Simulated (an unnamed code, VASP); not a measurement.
# One calculation of KCaF3, two programs

```
CELL_PARAMETERS angstrom
4.48173 0.00000 0.00000
0.00000 4.48173 0.00000
0.00000 0.00000 4.48173
ATOMIC_POSITIONS crystal
K 0.50000 0.50000 0.50000
Ca 0.00000 0.00000 0.00000
F 0.98712 0.48712 0.98712
F 0.98712 0.98712 0.48712
F 0.48712 0.98712 0.98712
```

Change from the starting cell: all F atoms moved -0.100 Å, as atom 3 along Cartesian [1 1 1].

Alike in both runs: task single point; functional LDA; k mesh 6 × 6 × 6; occupations gaussian, width 0.05 eV; no spin polarisation.

|  | VASP | unnamed code |
| --- | --- | --- |
| version | VASP 6.6.1 | unnamed code |
| potentials or method | VASP PAW LDA potentials, release 64 (K_sv, Ca_sv, F) | scalar-relativistic, plane waves, PAW |
| plane-wave cutoff (eV) | 520 | 420 |
| valence electrons in the cell | 40 | 40 |

The unnamed code gave:

- gap on the k mesh at the Fermi level (eV): 5.81
- least direct gap on the mesh (eV): 5.99
- pressure (GPa): -5.1
- largest component of the traceless stress (GPa): 0.05
- rms of the force components (eV/Å): 0.215

Question: Which values does VASP return?

Answer: gap on the k mesh at the Fermi level (eV): 5.79; least direct gap on the mesh (eV): 5.97; pressure (GPa): -4.9; largest component of the traceless stress (GPa): 0.05; rms of the force components (eV/Å): 0.229.

Atom by atom the forces differ by 0.015 eV/Å (rms over components).

A k mesh can miss the band edges.
